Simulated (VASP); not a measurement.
# LuSb (Fm-3m) in VASP: single point with r2SCAN

Aim: the single point of LuSb with r2SCAN.

Program: VASP 6.6.1. These are calculated values, not measurements. Logs are shortened: lines on timing, memory, paths and dates and some standing lists are left out, and cuts for length are marked.

## Step 1: The cell of the first run

The structure is cubic, space group Fm-3m (No. 225). Conventional cell: a = 6.074 Å, b = 6.074 Å, c = 6.074 Å, α = 90.00°, β = 90.00°, γ = 90.00°. Lu (site symmetry m-3m) has 6 Sb at 3.04 Å within 4.0 Å. Sb (site symmetry m-3m) has 6 Lu at 3.04 Å within 4.0 Å.

## Step 2: Single point, r2SCAN

POSCAR

```
LuSb
1.0
    0.0000000000      3.0371682754      3.0371682754
    3.0371682754      0.0000000000      3.0371682754
    3.0371682754      3.0371682754      0.0000000000
Lu Sb
1 1
Direct
    0.0000000000      0.0000000000      0.0000000000
    0.5000000000      0.5000000000      0.5000000000
```

INCAR.step1

```
PREC = Accurate ; ENCUT = 520
ISMEAR = 0 ; SIGMA = 0.1
LREAL = False ; LASPH = True
NELM = 80 ; NBANDS = 22
GGA = PE ; ALGO = Normal
EDIFF = 1E-4 ; LWAVE = True
LCHARG = False
```

INCAR.step2

```
PREC = Accurate ; ENCUT = 520
EDIFF = 1E-7 ; ISMEAR = 0
SIGMA = 0.1 ; LREAL = False
LASPH = True ; NELM = 80
ALGO = Normal ; ISIF = 2
LWAVE = False ; LCHARG = True
METAGGA = R2SCAN ; LMIXTAU = True
LELF = True ; LVHAR = True
NBANDS = 22 ; ISTART = 1
```

KPOINTS

```
regular mesh
0
Gamma
  12 12 12
```

Potentials or basis: VASP PAW PBE potentials, release 64 (Lu, Sb).

Started as:

```bash
$ cat potpaw_PBE.64/Lu/POTCAR potpaw_PBE.64/Sb/POTCAR > POTCAR
$ cp INCAR.step1 INCAR
$ mpirun -np 1 vasp_std > vasp.out
$ cp INCAR.step2 INCAR
$ mpirun -np 1 vasp_std > vasp.out
```

OUTCAR:

```text
PREC = Accurate
   ENCUT = 520
   EDIFF = 1E-7
   ISMEAR = 0
   LREAL = False
   LASPH = True
   NELM = 80
   ISIF = 2
   METAGGA = R2SCAN
   ISTART = 1

 ion  position               nearest neighbor table
   1  0.000  0.000  0.000-   2 3.04   2 3.04   2 3.04   2 3.04   2 3.04   2 3.04
   2  0.500  0.500  0.500-   1 3.04   1 3.04   1 3.04   1 3.04   1 3.04   1 3.04

  LATTYP: Found a face centered cubic cell.
 ALAT       =     6.0743365508

  Lattice vectors:

 A1 = (   0.0000000000,   3.0371682754,   3.0371682754)
 A2 = (   3.0371682754,   0.0000000000,   3.0371682754)
 A3 = (   3.0371682754,   3.0371682754,   0.0000000000)

Analysis of symmetry for initial positions (statically):
=====================================================================
 Subroutine PRICEL returns:
 Original cell was already a primitive cell.

 Routine SETGRP: Setting up the symmetry group for a
 face centered cubic supercell.

 Subroutine GETGRP returns: Found 48 space group operations
 (whereof 48 operations were pure point group operations)
 out of a pool of 48 trial point group operations.

The static configuration has the point symmetry O_h .

Analysis of symmetry for dynamics (positions and initial velocities):
=====================================================================
 Subroutine PRICEL returns:
 Original cell was already a primitive cell.

 Routine SETGRP: Setting up the symmetry group for a
 face centered cubic supercell.

 Subroutine GETGRP returns: Found 48 space group operations
 (whereof 48 operations were pure point group operations)
 out of a pool of 48 trial point group operations.

The dynamic configuration has the point symmetry O_h .

 Subroutine INISYM returns: Found 48 space group operations
 (whereof 48 operations are pure point group operations),
 and found     1 'primitive' translations

----------------------------------------------------------------------------------------

                                     Primitive cell

  volume of cell :      56.0321

  direct lattice vectors                    reciprocal lattice vectors
     0.000000000  3.037168275  3.037168275    -0.164627032  0.164627032  0.164627032
     3.037168275  0.000000000  3.037168275     0.164627032 -0.164627032  0.164627032
     3.037168275  3.037168275  0.000000000     0.164627032  0.164627032 -0.164627032

  length of vectors
     4.295204566  4.295204566  4.295204566     0.285142384  0.285142384  0.285142384

  position of ions in fractional coordinates (direct lattice)
     0.000000000  0.000000000  0.000000000
     0.500000000  0.500000000  0.500000000

  ion indices of the primitive-cell ions
   primitive index   ion index
                 1           1
                 2           2

----------------------------------------------------------------------------------------

 KPOINTS: regular mesh

Automatic generation of k-mesh.
 Grid dimensions read from file:
 generate k-points for:   12   12   12

 Generating k-lattice:

  Cartesian coordinates                     Fractional coordinates (reciprocal lattice)
    -0.013718919  0.013718919  0.013718919     0.083333333  0.000000000  0.000000000
     0.013718919 -0.013718919  0.013718919     0.000000000  0.083333333  0.000000000
     0.013718919  0.013718919 -0.013718919     0.000000000  0.000000000  0.083333333

  Length of vectors
     0.023761865  0.023761865  0.023761865

  Shift w.r.t. Gamma in fractional coordinates (k-lattice)
     0.000000000  0.000000000  0.000000000

 Subroutine IBZKPT returns following result:
 ===========================================

 Found     72 irreducible k-points:

 Following reciprocal coordinates:
            Coordinates               Weight
  0.000000  0.000000  0.000000      1.000000
  0.083333  0.000000  0.000000      8.000000
  0.166667  0.000000  0.000000      8.000000
  0.250000  0.000000  0.000000      8.000000
  0.333333  0.000000  0.000000      8.000000
  0.416667  0.000000  0.000000      8.000000
[... 16 lines left out ...]
  0.500000  0.166667  0.000000     24.000000
 -0.416667  0.166667  0.000000     24.000000
 [... further k-points ...]
   k-points           NKPTS =     72   k-points in BZ     NKDIM =     72   number of bands    NBANDS=     22
   number of dos      NEDOS =    301   number of ions     NIONS =      2
   total plane-waves  NPLWV =  32768
   dimension x,y,z NGX =    32 NGY =   32 NGZ =   32
   dimension x,y,z NGXF=    64 NGYF=   64 NGZF=   64
   ions per type =               1   1
   NGX,Y,Z   is equivalent  to a cutoff of  12.39, 12.39, 12.39 a.u.
   NGXF,Y,Z  is equivalent  to a cutoff of  24.77, 24.77, 24.77 a.u.
 SYSTEM =  unknown system
   PREC   = accura    normal or accurate (medium, high low for compatibility)
   ISTART =      1    job   : 0-new  1-cont  2-samecut
   ICHARG =      0    charge: 1-file 2-atom 10-const
   ISPIN  =      1    spin polarized calculation?
   LNONCOLLINEAR =      F non collinear calculations
   LSORBIT =      F    spin-orbit coupling
   LASPH  =      T    aspherical Exc in radial PAW
   ENCUT  =  520.0 eV  38.22 Ry    6.18 a.u.   7.99  7.99  7.99*2*pi/ulx,y,z
   NELM   =     80;   NELMIN=  2; NELMDL=  0     # of ELM steps
   EDIFF  = 0.1E-06   stopping-criterion for ELM
   LREAL  =      F    real-space projection
   EDIFFG = 0.1E-05   stopping-criterion for IOM
   NSW    =      0    number of steps for IOM
   IBRION =     -1    ionic relax: 0-MD 1-quasi-New 2-CG
   NFREE  =      0    steps in history (QN), initial steepest desc. (CG)
   ISIF   =      2    stress and relaxation
   ISYM   =      2    0-nonsym 1-usesym 2-fastsym
   POTIM  = 0.5000    time-step for ionic-motion
   TEBEG  =    0.0;   TEEND  =   0.0 temperature during run
   PSTRESS=    0.0 pullay stress
   NELECT =      30.0000    total number of electrons
   NUPDOWN=      -1.0000    fix difference up-down
   EMIN   =  10.00;   EMAX   =-10.00  energy-range for DOS
   EFERMI =   0.00;   METHOD = LEGACY
   ISMEAR =     0;   SIGMA  =   0.10  broadening in eV -4-tet -1-fermi 0-gaus
   EFERMI_NEDOS =   21; number of points for ismear=-14 and -15
   IALGO  =     38    algorithm
   IMIX   =      4    mixing-type and parameters
     AMIX     =   0.40;   BMIX     =  1.00
     AMIX_MAG =   1.60;   BMIX_MAG =  1.00
  volume/ion in A,a.u.               =      28.02       189.06
  Fermi-wavevector in a.u.,A,eV,Ry     =   1.329341  2.512090 24.043501  1.767147
  Thomas-Fermi vector in A             =   2.458511
   LORBIT       =      0    0 simple, 1 ext, 2 COOP (PROOUT), +10 PAW based schemes
   METAGGA = R2SCAN    functional components
   LHFCALC =     F    Hartree Fock is set to
   AEXX    =    0.0000 exact exchange contribution
   IVDW    =     0    specifies the selected vdW correction
   LEPSILON=     F    determine dielectric tensor
   LRPA    =     F    only Hartree local field effects (RPA)
 non-spin polarized calculation
 Gauss-broadening in eV      SIGMA  =   0.10
  energy-cutoff  :      520.00
  volume of cell :       56.03
 maximum number of plane-waves:      1540
   NGX = 15   NGY = 15   NGZ = 15

 number of electron      30.0000010 magnetization

 Free energy of the ion-electron system (eV)
  ---------------------------------------------------
  ext. energy  EPLUGINS =         0.00000000
  ---------------------------------------------------
  free energy    TOTEN  =       -66.19103709 eV

  energy without entropy =      -66.18972904  energy(sigma->0) =      -66.19038306

 E-fermi :   5.0414     XC(G=0): -10.9383

 val. band max:        5.0298949223   @ k =   0.5000   0.4167   0.0000
 cond. band min:       5.1310684231   @ k =   0.0833   0.0000   0.0000
 fundamental gap:      0.1011735009
 Fermi energy:         5.0414343645

 k-point     1 :       0.0000    0.0000    0.0000
  band No.  band energies     occupation
      1     -53.4800      2.00000
      2     -23.4668      2.00000
      3     -23.4667      2.00000
      4     -23.4667      2.00000
      5      -5.9388      2.00000
      6      -0.6930      2.00000
[... 14 lines left out ...]
     21       9.3607      0.00000
     22      12.3129      0.00000

 k-point     2 :       0.0833    0.0000    0.0000
  band No.  band energies     occupation
      1     -53.4799      2.00000
      2     -23.4709      2.00000
      3     -23.4670      2.00000
      4     -23.4669      2.00000
      5      -5.8542      2.00000
      6      -0.6935      2.00000
[... 14 lines left out ...]
     21       9.8988      0.00000
     22      12.5592      0.00000

 k-point     3 :       0.1667    0.0000    0.0000
  band No.  band energies     occupation
      1     -53.4797      2.00000
      2     -23.4824      2.00000
      3     -23.4675      2.00000
      4     -23.4673      2.00000
      5      -5.6082      2.00000
      6      -0.6945      2.00000
[... 14 lines left out ...]
     21      11.0401      0.00000
     22      13.0592      0.00000

 k-point     4 :       0.2500    0.0000    0.0000
  band No.  band energies     occupation
      1     -53.4794      2.00000
      2     -23.4980      2.00000
      3     -23.4681      2.00000
      4     -23.4680      2.00000
      5      -5.2259      2.00000
      6      -0.6940      2.00000
[... 14 lines left out ...]
     21      11.5159      0.00000
     22      13.3386      0.00000

 k-point     5 :       0.3333    0.0000    0.0000
  band No.  band energies     occupation
      1     -53.4790      2.00000
      2     -23.5134      2.00000
      3     -23.4688      2.00000
      4     -23.4686      2.00000
      5      -4.7620      2.00000
      6      -0.6878      2.00000
[... 417 lines left out ...]
 k-point    22 :       0.4167    0.1667    0.0000
  band No.  band energies     occupation
      1     -53.4788      2.00000
      2     -23.5144      2.00000
      3     -23.4760      2.00000
      4     -23.4754      2.00000
      5      -4.5146      2.00000
      6      -0.6794      2.00000
[... 14 lines left out ...]
     21      11.1189      0.00000
     22      12.8834      0.00000

 k-point    23 :       0.5000    0.1667    0.0000
  band No.  band energies     occupation
      1     -53.4786      2.00000
      2     -23.5215      2.00000
      3     -23.4788      2.00000
      4     -23.4741      2.00000
      5      -4.2107      2.00000
      6      -0.6736      2.00000
[... 14 lines left out ...]
     21      11.0288      0.00000
     22      13.2106      0.00000

 k-point    24 :      -0.4167    0.1667    0.0000
  band No.  band energies     occupation
      1     -53.4786      2.00000
      2     -23.5222      2.00000
      3     -23.4813      2.00000
      4     -23.4719      2.00000
      5      -4.1465      2.00000
      6      -0.6726      2.00000
[... 14 lines left out ...]
     21      10.9102      0.00000
     22      13.6184      0.00000

 [... further k-points ...]
[... 5 lines left out ...]
  --------------------------------------------------------------------------------------
  -------------------------------------------------------------------------------------
  Total        0.1375704      0.1375704      0.1375704     -0.0000000     -0.0000000      0.0000000
  in kB        3.9336813      3.9336813      3.9336813     -0.0000000     -0.0000000      0.0000000
  external PRESSURE =       3.9336813 kB  Pullay stress =       0.0000000 kB

 VOLUME and BASIS-vectors are now :
 -----------------------------------------------------------------------------
  energy-cutoff  :      520.00
  volume of cell :       56.03
      direct lattice vectors                 reciprocal lattice vectors
     0.000000000  3.037168275  3.037168275    -0.164627032  0.164627032  0.164627032
     3.037168275  0.000000000  3.037168275     0.164627032 -0.164627032  0.164627032
     3.037168275  3.037168275  0.000000000     0.164627032  0.164627032 -0.164627032

 POSITION                                       TOTAL-FORCE (eV/Angst)
 -----------------------------------------------------------------------------------
      0.00000      0.00000      0.00000         0.000000      0.000000      0.000000
      3.03717      3.03717      3.03717         0.000000      0.000000      0.000000
 -----------------------------------------------------------------------------------
    total drift:                                0.000000     -0.000000     -0.000000

  FREE ENERGIE OF THE ION-ELECTRON SYSTEM (eV)
  ---------------------------------------------------
  free  energy   TOTEN  =       -66.1910370913 eV

  energy  without entropy=      -66.1897290375  energy(sigma->0) =      -66.19038306
```

Run time: 2.6 min. Hardware: 1 thread of Intel Xeon 6975P-C (Granite Rapids), shared host; peak memory 0.27 GiB.

Results:

| Quantity | Value |
| --- | --- |
| Free energy | -66.1910 eV |
| Pressure | 0.4 GPa |
| Band gap on the k mesh | zero (band 15 reaches 5.67 eV, above the bottom of band 16 at 4.62 eV) |

Levels at points of the mesh, in eV from the Fermi level:
| k point | band 13 | band 14 | band 15 | band 16 | band 17 | band 18 |
| --- | --- | --- | --- | --- | --- | --- |
| (0.00, 0.00, 0.00) | 0.62 | 0.62 | 0.62 | 1.30 | 1.30 | 1.30 |
| (0.50, 0.00, 0.00) | -5.18 | -2.12 | -2.12 | 3.42 | 3.45 | 3.45 |
| (0.50, 0.50, 0.00) | -3.68 | -1.19 | -1.19 | -0.43 | 1.96 | 2.90 |

Caveat: the PAW data sets were made with another functional, which shifts forces and pressure a little; spin-orbit coupling is left out, which moves the levels of the heavy elements.
